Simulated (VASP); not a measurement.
# CSO: equation of state with PBEsol

Crystal: CSO.

```
S O C
1.0
     3.15766    1.82307    1.95694
    -3.15766    1.82307    1.95694
     0.00000   -3.64615    1.95694
S O C
1 1 1
Direct
  0.53340 0.53340 0.53340
  0.99841 0.99841 0.99841
  0.79839 0.79839 0.79839
```

The cell comes from a database or a generator and needn't be the stable form of this composition.

```
Program             : VASP 6.6.1
Task                : equation of state
Functional          : PBEsol
Potentials or basis : VASP PAW PBE potentials, release 64 (S, O, C)
Cutoff              : 520 eV
k mesh              : 6 × 6 × 6
Occupations         : gaussian, width 0.02 eV
Spin                : no spin polarisation
```

```json
{
  "Equilibrium volume": "22.60 Å³/atom",
  "Bulk modulus at fixed shape and positions": "72 GPa",
  "Pressure derivative of the bulk modulus": "3.9 (rough: it moves with the points fitted)"
}
```

Energy against volume, from the lowest point:
```
volume (Å³/atom)  energy (meV/atom)
          21.630               9.98
          22.080               2.73
          22.531               0.00
          22.981               1.40
          23.432               6.52
```

All runs of the series together: 2.4 min on 1 thread of Intel(R) Xeon(R) Platinum 8375C CPU @ 2.90GHz (Ice Lake), with other jobs on the host.

Caveat: the standard files for N, O and F lose accuracy on very short bonds; the cell was scaled at fixed shape and fractional positions, which overstates the stiffness of a crystal with free parameters, most of all of layers and chains; the PAW data sets were made with another functional, which shifts forces and pressure a little.
